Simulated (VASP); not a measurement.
# NbB2 (P6/mmm) in VASP: further runs

The runs below take NbB2 through relaxation of shape and atoms at fixed volume, with PBEsol.

Everything below comes from runs of VASP 6.6.1. Logs are shortened: lines on timing, memory, paths and dates and some standing lists are left out, and cuts for length are marked.

## (1) The cell of the first run

The structure is hexagonal, space group P6/mmm (No. 191). Conventional cell: a = 3.127 Å, b = 3.127 Å, c = 3.321 Å, α = 90.00°, β = 90.00°, γ = 120.00°. Nb (site symmetry 6/mmm) has 12 B at 2.45 Å and 8 Nb at 3.13 to 3.32 Å within 3.4 Å. Within 2.5 Å of B (site symmetry -6m2) lie 3 B at 1.81 Å and 6 Nb at 2.45 Å.

## (2) Relaxation of shape and atoms at fixed volume, PBEsol (9.37 Å³/atom)

INCAR reads:

```
PREC = Accurate ; ENCUT = 600
EDIFF = 1E-6 ; ISMEAR = 0
SIGMA = 0.1 ; LREAL = False
LASPH = True ; NELM = 100
ALGO = Normal ; ISIF = 4
LWAVE = False ; LCHARG = False
GGA = PS ; IBRION = 2
NSW = 50 ; EDIFFG = -0.01
```

KPOINTS reads:

```
Automatic mesh
0
Gamma
  18 18 14
```

POSCAR reads:

```
NbB2
1.0
    3.1267017530      0.0000000000      0.0000000000
   -1.5633508765      2.7078031481      0.0000000000
    0.0000000000      0.0000000000      3.3207112398
Nb B
1 2
Direct
    0.0000000000      0.0000000000      0.0000000000
    0.3333333333      0.6666666667      0.5000000000
    0.6666666667      0.3333333333      0.5000000000
```

Potentials or basis: VASP PAW PBE potentials, release 64 (Nb_sv, B).

Run with:

```console
$ cat potpaw_PBE.64/Nb_sv/POTCAR potpaw_PBE.64/B/POTCAR > POTCAR
$ mpirun -np 1 vasp_std > vasp.out
```

OUTCAR:

```text
PREC = Accurate
   ENCUT = 600
   EDIFF = 1E-6
   ISMEAR = 0
   LREAL = False
   LASPH = True
   NELM = 100
   ISIF = 4
   GGA = PS
   IBRION = 2
   NSW = 50
   EDIFFG = -0.01

 ion  position               nearest neighbor table
   1  0.000  0.000  0.000-   2 2.45   3 2.45   2 2.45   3 2.45   2 2.45   2 2.45   3 2.45   3 2.45
                             3 2.45   3 2.45   2 2.45   2 2.45
   2  0.333  0.667  0.500-   3 1.81   3 1.81   3 1.81   1 2.45   1 2.45   1 2.45   1 2.45   1 2.45
                             1 2.45
   3  0.667  0.333  0.500-   2 1.81   2 1.81   2 1.81   1 2.45   1 2.45   1 2.45   1 2.45   1 2.45
                             1 2.45

  LATTYP: Found a hexagonal cell.
 ALAT       =     3.1267017530
 C/A-ratio  =     1.0620492462

  Lattice vectors:

 A1 = (   3.1267017530,   0.0000000000,   0.0000000000)
 A2 = (  -1.5633508765,   2.7078031481,   0.0000000000)
 A3 = (   0.0000000000,   0.0000000000,   3.3207112398)

Analysis of symmetry for initial positions (statically):
=====================================================================
 Subroutine PRICEL returns:
 Original cell was already a primitive cell.

 Routine SETGRP: Setting up the symmetry group for a
 hexagonal supercell.

 Subroutine GETGRP returns: Found 24 space group operations
 (whereof 24 operations were pure point group operations)
 out of a pool of 24 trial point group operations.

The static configuration has the point symmetry D_6h.

Analysis of symmetry for dynamics (positions and initial velocities):
=====================================================================
 Subroutine PRICEL returns:
 Original cell was already a primitive cell.

 Routine SETGRP: Setting up the symmetry group for a
 hexagonal supercell.

 Subroutine GETGRP returns: Found 24 space group operations
 (whereof 24 operations were pure point group operations)
 out of a pool of 24 trial point group operations.

The dynamic configuration has the point symmetry D_6h.

 Subroutine INISYM returns: Found 24 space group operations
 (whereof 24 operations are pure point group operations),
 and found     1 'primitive' translations

----------------------------------------------------------------------------------------

                                     Primitive cell

  volume of cell :      28.1148

  direct lattice vectors                    reciprocal lattice vectors
[... 159 lines left out ...]

 POSITION                                       TOTAL-FORCE (eV/Angst)
 -----------------------------------------------------------------------------------
      0.00000      0.00000      0.00000         0.000000      0.000000     -0.000000
     -0.00000      1.80520      1.66036         0.000000      0.000000     -0.000000
      1.56335      0.90260      1.66036        -0.000000      0.000000      0.000000
 -----------------------------------------------------------------------------------
    total drift:                               -0.000000      0.000000      0.000000

  FREE ENERGIE OF THE ION-ELECTRON SYSTEM (eV)
  ---------------------------------------------------
  free  energy   TOTEN  =       -27.3858961172 eV

  energy  without entropy=      -27.3793821051  energy(sigma->0) =      -27.38263911

--------------------------------------- Ionic step        2  -------------------------------------------

 number of electron      19.0000001 magnetization

 Free energy of the ion-electron system (eV)
  ---------------------------------------------------
  ext. energy  EPLUGINS =         0.00000000
  ---------------------------------------------------
  free energy    TOTEN  =       -27.38595846 eV

  energy without entropy =      -27.37945961  energy(sigma->0) =      -27.38270903

 E-fermi :  12.2486     XC(G=0): -13.0929

 val. band max:       12.2485497746   @ k =   0.4444   0.1111   0.1429
 cond. band min:      12.2588168366   @ k =   0.1111  -0.0000   0.2143
 fundamental gap:      0.0102670620
 Fermi energy:        12.2486001496

 k-point     1 :       0.0000    0.0000    0.0000
  band No.  band energies     occupation
      1     -43.4446      2.00000
      2     -19.6422      2.00000
      3     -19.2216      2.00000
      4     -19.2216      2.00000
      5      -1.9323      2.00000
      6       7.9493      2.00000
      7       7.9493      2.00000
      8       8.0119      2.00000
      9       9.1496      2.00000
     10      13.4355      0.00000
     11      13.4355      0.00000
     12      15.3440      0.00000
     13      15.3440      0.00000
[... 354 lines left out ...]
  band No.  band energies     occupation
      1     -43.3633      2.00000
      2     -19.8738      2.00000
      3     -19.5228      2.00000
      4     -19.4307      2.00000
      5       1.5166      2.00000
      6       3.0721      2.00000
      7       6.5511      2.00000
      8       7.3323      2.00000
      9       9.3361      2.00000
     10      11.2624      2.00000
     11      13.7170      0.00000
     12      15.1131      0.00000
     13      15.6371      0.00000

 [... further k-points ...]

------------------------ aborting loop because EDIFF is reached ----------------------------------------

  FORCE on cell =-STRESS in cart. coord.  units (eV):
  Direction    XX          YY          ZZ          XY          YZ          ZX
  --------------------------------------------------------------------------------------
  -------------------------------------------------------------------------------------
  Total       -1.5130668     -1.5130668     -1.4881300      0.0000000     -0.0000000     -0.0000000
  in kB      -86.2251617    -86.2251617    -84.8040916      0.0000000     -0.0000000     -0.0000000
  external PRESSURE =     -85.7514717 kB  Pullay stress =       0.0000000 kB

 VOLUME and BASIS-vectors are now :
 -----------------------------------------------------------------------------
  energy-cutoff  :      600.00
  volume of cell :       28.11
      direct lattice vectors                 reciprocal lattice vectors
     3.125101558  0.000000000  0.000000000     0.319989601  0.184746082 -0.000000000
    -1.562550779  2.706417339 -0.000000000    -0.000000000  0.369492164  0.000000000
     0.000000000 -0.000000000  3.324112822    -0.000000000  0.000000000  0.300832148

 POSITION                                       TOTAL-FORCE (eV/Angst)
 -----------------------------------------------------------------------------------
      0.00000     -0.00000      3.32411         0.000000     -0.000000     -0.000000
     -0.00000      1.80428      1.66206        -0.000000     -0.000000      0.000000
      1.56255      0.90214      1.66206         0.000000      0.000000     -0.000000
 -----------------------------------------------------------------------------------
    total drift:                               -0.000000      0.000000      0.000000

  FREE ENERGIE OF THE ION-ELECTRON SYSTEM (eV)
  ---------------------------------------------------
  free  energy   TOTEN  =       -27.3859584577 eV

  energy  without entropy=      -27.3794596068  energy(sigma->0) =      -27.38270903

 reached required accuracy - stopping structural energy minimisation
```

OSZICAR:

```text
N       E                     dE             d eps       ncg     rms          rms(c)
DAV:   1     0.165393047656E+03    0.16539E+03   -0.10984E+04  7696   0.160E+03
DAV:   2    -0.194144799834E+02   -0.18481E+03   -0.18058E+03  8777   0.518E+02
DAV:   3    -0.300246621665E+02   -0.10610E+02   -0.10249E+02 11788   0.966E+01
DAV:   4    -0.305483300624E+02   -0.52367E+00   -0.51678E+00 11945   0.211E+01
DAV:   5    -0.305671753028E+02   -0.18845E-01   -0.18820E-01 11996   0.343E+00    0.116E+01
DAV:   6    -0.273675108517E+02    0.31997E+01   -0.15665E+01 12793   0.321E+01    0.286E+00
DAV:   7    -0.273869324475E+02   -0.19422E-01   -0.48619E-01  9313   0.704E+00    0.182E+00
DAV:   8    -0.273858810344E+02    0.10514E-02   -0.75683E-02 14577   0.245E+00    0.411E-01
DAV:   9    -0.273860466748E+02   -0.16564E-03   -0.28639E-03 11477   0.619E-01    0.111E-01
DAV:  10    -0.273858930911E+02    0.15358E-03   -0.38799E-04  9985   0.183E-01    0.340E-02
DAV:  11    -0.273858970073E+02   -0.39163E-05   -0.26867E-05 11381   0.751E-02    0.171E-02
DAV:  12    -0.273858961172E+02    0.89016E-06   -0.37783E-06  8741   0.256E-02
   1 F= -.27385896E+02 E0= -.27382639E+02  d E =-.273859E+02
       N       E                     dE             d eps       ncg     rms          rms(c)
DAV:   1    -0.273860918958E+02   -0.19489E-03   -0.88689E-03  8261   0.110E+00    0.701E-02
DAV:   2    -0.273859931651E+02    0.98731E-04   -0.39271E-04  9856   0.197E-01    0.364E-02
DAV:   3    -0.273859585793E+02    0.34586E-04   -0.12559E-04 10896   0.103E-01    0.463E-03
DAV:   4    -0.273859584577E+02    0.12156E-06   -0.41169E-06  9141   0.210E-02
   2 F= -.27385958E+02 E0= -.27382709E+02  d E =-.623406E-04
```

CONTCAR:

```text
NbB2
   1.00000000000000
     3.1251015583865458    0.0000000000000000    0.0000000000000000
    -1.5625507791932729    2.7064173389165140   -0.0000000000000000
     0.0000000000000000   -0.0000000000000000    3.3241128218505192
  Nb              B
     1     2
Direct
     0.0000000000000000    0.0000000000000000    1.0000000000000000
     0.3333333332999970    0.6666666667000030    0.5000000000000000
     0.6666666667000030    0.3333333332999970    0.5000000000000000

  0.00000000E+00  0.00000000E+00  0.00000000E+00
  0.00000000E+00  0.00000000E+00  0.00000000E+00
  0.00000000E+00  0.00000000E+00  0.00000000E+00
```

Wall time 4 min (1 thread of Intel Xeon 8259CL, shared host); peak memory 0.28 GiB.

What came out:

```yaml
Free_energy: -27.3860 eV
Energy_gained_by_relaxing: 0.0 meV/atom
Ionic_steps: 2
Pressure_after_relaxing: -8.6 GPa
Band_gap_on_the_k_mesh: zero (an odd number of electrons rules out a gap without spin polarisation)
```

Stress tensor (GPa, compression positive):
```
-8.62  0.00  0.00
 0.00 -8.62  0.00
 0.00  0.00 -8.48
```

Final structure:
```
Nb B
1.0
     3.12510    0.00000    0.00000
    -1.56255    2.70642    0.00000
     0.00000    0.00000    3.32411
Nb B
1 2
Direct
  0.00000 0.00000 0.00000
  0.33333 0.66667 0.50000
  0.66667 0.33333 0.50000
```

Levels at points of the mesh, in eV from the Fermi level:
| k point | band 6 | band 7 | band 8 | band 9 | band 10 | band 11 | band 12 | band 13 |
| --- | --- | --- | --- | --- | --- | --- | --- | --- |
| (0.00, 0.00, 0.00) | -4.30 | -4.30 | -4.24 | -3.10 | 1.19 | 1.19 | 3.10 | 3.10 |
| (0.50, 0.00, 0.00) | -9.77 | -5.10 | -4.41 | -4.22 | 0.29 | 1.73 | 2.44 | 3.05 |
| (0.00, 0.00, 0.50) | -8.55 | -1.96 | -1.96 | -1.81 | -1.81 | -1.18 | -1.18 | 0.68 |
| (0.50, 0.00, 0.50) | -8.11 | -6.20 | -5.75 | -3.45 | 2.11 | 2.82 | 3.43 | 4.97 |

Caveat: the PAW data sets were made with another functional, which shifts forces and pressure a little.

## (3) Relaxation of shape and atoms at fixed volume, PBEsol (9.64 Å³/atom)

This run uses another cell than the first one, of 9.64 Å³/atom.

INCAR reads:

```
  PREC = Accurate
  ENCUT = 600
  EDIFF = 1E-7
  ISMEAR = 0
  SIGMA = 0.1
  LREAL = F
  LASPH = T
  NELM = 80
  ALGO = Normal
  ISIF = 4
  LWAVE = F
  LCHARG = F
  GGA = PS
  IBRION = 2
  NSW = 50
  EDIFFG = -0.01
```

KPOINTS reads:

```
regular mesh
0
Gamma
  18 18 14
```

POSCAR reads:

```
NbB2
1.0
    3.1539228259      0.0000000000      0.0000000000
   -1.5769614129      2.7313772888      0.0000000000
    0.0000000000      0.0000000000      3.3586948043
Nb B
1 2
Direct
    0.0000000000      0.0000000000      0.0000000000
    0.3333333333      0.6666666667      0.5000000000
    0.6666666667      0.3333333333      0.5000000000
```

Potentials or basis: VASP PAW PBE potentials, release 64 (Nb_sv, B).

Run with:

```console
$ cat potpaw_PBE.64/Nb_sv/POTCAR potpaw_PBE.64/B/POTCAR > POTCAR
$ mpirun -np 1 vasp_std > vasp.out
```

OUTCAR:

```text
PREC = Accurate
   ENCUT = 600
   EDIFF = 1E-7
   ISMEAR = 0
   LREAL = F
   LASPH = T
   NELM = 80
   ISIF = 4
   GGA = PS
   IBRION = 2
   NSW = 50
   EDIFFG = -0.01

 ion  position               nearest neighbor table
   1  0.000  0.000  0.000-   2 2.48   3 2.48   2 2.48   3 2.48   2 2.48   2 2.48   3 2.48   3 2.48
                             3 2.48   3 2.48   2 2.48   2 2.48
   2  0.333  0.667  0.500-   3 1.82   3 1.82   3 1.82   1 2.48   1 2.48   1 2.48   1 2.48   1 2.48
                             1 2.48
[... 635 lines left out ...]
  --------------------------------------------------------------------------------------
  -------------------------------------------------------------------------------------
  Total       -2.8610492     -2.8610492     -2.8309589     -0.0000000      0.0000000      0.0000000
  in kB     -158.4282469   -158.4282469   -156.7620187     -0.0000000      0.0000000      0.0000000
  external PRESSURE =    -157.8728375 kB  Pullay stress =       0.0000000 kB

 VOLUME and BASIS-vectors are now :
 -----------------------------------------------------------------------------
  energy-cutoff  :      600.00
  volume of cell :       28.93
      direct lattice vectors                 reciprocal lattice vectors
     3.152035709 -0.000000000 -0.000000000     0.317255289  0.183167427  0.000000000
    -1.576017854  2.729742997 -0.000000000     0.000000000  0.366334853 -0.000000000
    -0.000000000  0.000000000  3.362717695     0.000000000  0.000000000  0.297378517

 POSITION                                       TOTAL-FORCE (eV/Angst)
 -----------------------------------------------------------------------------------
      3.15204     -0.00000     -0.00000        -0.000000     -0.000000     -0.000000
     -0.00000      1.81983      1.68136         0.000000     -0.000000      0.000000
      1.57602      0.90991      1.68136        -0.000000      0.000000     -0.000000
 -----------------------------------------------------------------------------------
    total drift:                                0.000000      0.000000     -0.000000

  FREE ENERGIE OF THE ION-ELECTRON SYSTEM (eV)
  ---------------------------------------------------
  free  energy   TOTEN  =       -27.3238503779 eV

  energy  without entropy=      -27.3172171494  energy(sigma->0) =      -27.32053376

 reached required accuracy - stopping structural energy minimisation
```

OSZICAR:

```text
N       E                     dE             d eps       ncg     rms          rms(c)
DAV:   1     0.163518847203E+03    0.16352E+03   -0.10950E+04  7704   0.160E+03
DAV:   2    -0.195838480894E+02   -0.18310E+03   -0.17867E+03  8706   0.511E+02
DAV:   3    -0.299671062739E+02   -0.10383E+02   -0.10050E+02 11859   0.954E+01
[... 14 lines left out ...]
DAV:   2    -0.273238983845E+02    0.13581E-03   -0.56396E-04  9881   0.233E-01    0.426E-02
DAV:   3    -0.273238506307E+02    0.47754E-04   -0.17304E-04 10891   0.120E-01    0.513E-03
DAV:   4    -0.273238505348E+02    0.95959E-07   -0.56541E-06  9825   0.244E-02    0.322E-03
DAV:   5    -0.273238504057E+02    0.12910E-06   -0.41114E-07  9785   0.663E-03    0.782E-04
DAV:   6    -0.273238503779E+02    0.27808E-07   -0.29400E-08  5268   0.210E-03
   2 F= -.27323850E+02 E0= -.27320534E+02  d E =-.852405E-04
```

Wall time 5 min (1 thread of Intel Xeon 8259CL, shared host); peak memory 0.28 GiB.

What came out:

| Item | Value |
| --- | --- |
| Free energy | -27.3239 eV |
| Energy gained by relaxing | 0.0 meV/atom |
| Ionic steps | 2 |
| Pressure after relaxing | -15.8 GPa |
| Band gap on the k mesh | zero (an odd number of electrons rules out a gap without spin polarisation) |

Final structure:
```
Nb B
1.0
     3.15204    0.00000    0.00000
    -1.57602    2.72974    0.00000
     0.00000    0.00000    3.36272
Nb B
1 2
Direct
  0.00000 0.00000 0.00000
  0.33333 0.66667 0.50000
  0.66667 0.33333 0.50000
```

Levels at points of the mesh, in eV from the Fermi level:
| k point | band 6 | band 7 | band 8 | band 9 | band 10 | band 11 | band 12 | band 13 |
| --- | --- | --- | --- | --- | --- | --- | --- | --- |
| (0.00, 0.00, 0.00) | -4.15 | -4.15 | -4.10 | -3.08 | 1.13 | 1.13 | 2.97 | 2.97 |
| (0.50, 0.00, 0.00) | -9.69 | -4.97 | -4.26 | -4.13 | 0.27 | 1.71 | 2.36 | 2.93 |
| (0.00, 0.00, 0.50) | -8.39 | -1.89 | -1.89 | -1.72 | -1.72 | -1.13 | -1.13 | 0.60 |
| (0.50, 0.00, 0.50) | -8.03 | -6.02 | -5.58 | -3.44 | 1.98 | 2.71 | 3.33 | 4.74 |

Caveat: the PAW data sets were made with another functional, which shifts forces and pressure a little.

## (4) Relaxation of shape and atoms at fixed volume, PBEsol (10.01 Å³/atom)

This run uses another cell than the first one, of 10.01 Å³/atom.

INCAR reads:

```
SYSTEM = NbB2
ALGO = Normal ; EDIFF = 1E-7
EDIFFG = -0.01 ; ENCUT = 600
GGA = PS ; IBRION = 2
ISIF = 4 ; ISMEAR = 0
LASPH = .TRUE. ; LCHARG = .FALSE.
LREAL = .FALSE. ; LWAVE = .FALSE.
NELM = 60 ; NSW = 50
PREC = Accurate ; SIGMA = 0.1
```

KPOINTS reads:

```
k-points
0
G
  18 18 14
  0 0 0
```

POSCAR reads:

```
NbB2
1.0
    3.1898074992      0.0000000000      0.0000000000
   -1.5949037496      2.7624543275      0.0000000000
    0.0000000000      0.0000000000      3.4074582035
Nb B
1 2
Direct
    0.0000000000      0.0000000000      0.0000000000
    0.3333333333      0.6666666667      0.5000000000
    0.6666666667      0.3333333333      0.5000000000
```

Run with:

```console
$ cat potpaw_PBE.64/Nb_sv/POTCAR potpaw_PBE.64/B/POTCAR > POTCAR
$ mpirun -np 1 vasp_std > vasp.out
```

Run time: 5.9 min. Hardware: 1 thread of Intel Xeon 8259CL, shared host; peak memory 0.28 GiB.

It converged, with:

* Free energy: -27.1888 eV
* Energy gained by relaxing: 0.1 meV/atom
* Ionic steps: 3
* Pressure after relaxing: -23.8 GPa
* Band gap on the k mesh: zero (an odd number of electrons rules out a gap without spin polarisation)

Step by step:
| step | energy change (eV) | largest force (eV/Å) | pressure (GPa) | volume (Å³) |
| --- | --- | --- | --- | --- |
| 1 | 0.0000 | 0.0000 | -23.87 | 30.03 |
| 2 | -0.0002 | 0.0000 | -23.84 | 30.03 |
| 3 | -0.0002 | 0.0000 | -23.82 | 30.03 |

Final structure:
```cif
data_structure
_symmetry_space_group_name_H-M 'P 1'
_symmetry_Int_Tables_number 1
_cell_length_a 3.1858
_cell_length_b 3.1858
_cell_length_c 3.4160
_cell_angle_alpha 90.000
_cell_angle_beta 90.000
_cell_angle_gamma 120.000
_cell_volume 30.03
loop_
_atom_site_label
_atom_site_type_symbol
_atom_site_fract_x
_atom_site_fract_y
_atom_site_fract_z
_atom_site_occupancy
Nb1 Nb 0.00000 0.00000 0.00000 1
B1 B 0.33333 0.66667 0.50000 1
B2 B 0.66667 0.33333 0.50000 1
```

Levels at points of the mesh, in eV from the Fermi level:
| k point | band 6 | band 7 | band 8 | band 9 | band 10 | band 11 | band 12 | band 13 |
| --- | --- | --- | --- | --- | --- | --- | --- | --- |
| (0.00, 0.00, 0.00) | -3.96 | -3.96 | -3.93 | -3.06 | 1.06 | 1.06 | 2.81 | 2.81 |
| (0.50, 0.00, 0.00) | -9.58 | -4.81 | -4.07 | -4.00 | 0.24 | 1.68 | 2.27 | 2.79 |
| (0.00, 0.00, 0.50) | -8.19 | -1.79 | -1.79 | -1.60 | -1.60 | -1.07 | -1.07 | 0.48 |
| (0.50, 0.00, 0.50) | -7.93 | -5.78 | -5.37 | -3.40 | 1.82 | 2.58 | 3.22 | 4.44 |

Caveat: the PAW data sets were made with another functional, which shifts forces and pressure a little.

## (5) The runs side by side

| cell | gap on the mesh (eV) | pressure (GPa) |
| --- | --- | --- |
| relaxed from a = 3.127, b = 3.127, c = 3.321 Å, angles 90.0, 90.0, 120.0°, 3 atoms | none | -8.6 |
| relaxed from a = 3.154, b = 3.154, c = 3.359 Å, angles 90.0, 90.0, 120.0°, 3 atoms | none | -15.8 |
| relaxed from a = 3.190, b = 3.190, c = 3.407 Å, angles 90.0, 90.0, 120.0°, 3 atoms | none | -23.8 |

Alike in all rows: task relaxation of shape and atoms at fixed volume; level PBEsol; potentials or basis VASP PAW PBE potentials, release 64 (Nb_sv, B); no spin polarisation; k mesh 18 × 18 × 14; cutoff (eV) 600; smearing gaussian 0.1 eV.

Caveats: the PAW data sets were made with another functional, which shifts forces and pressure a little.

Absolute energies hang on the potentials; compare differences alone.
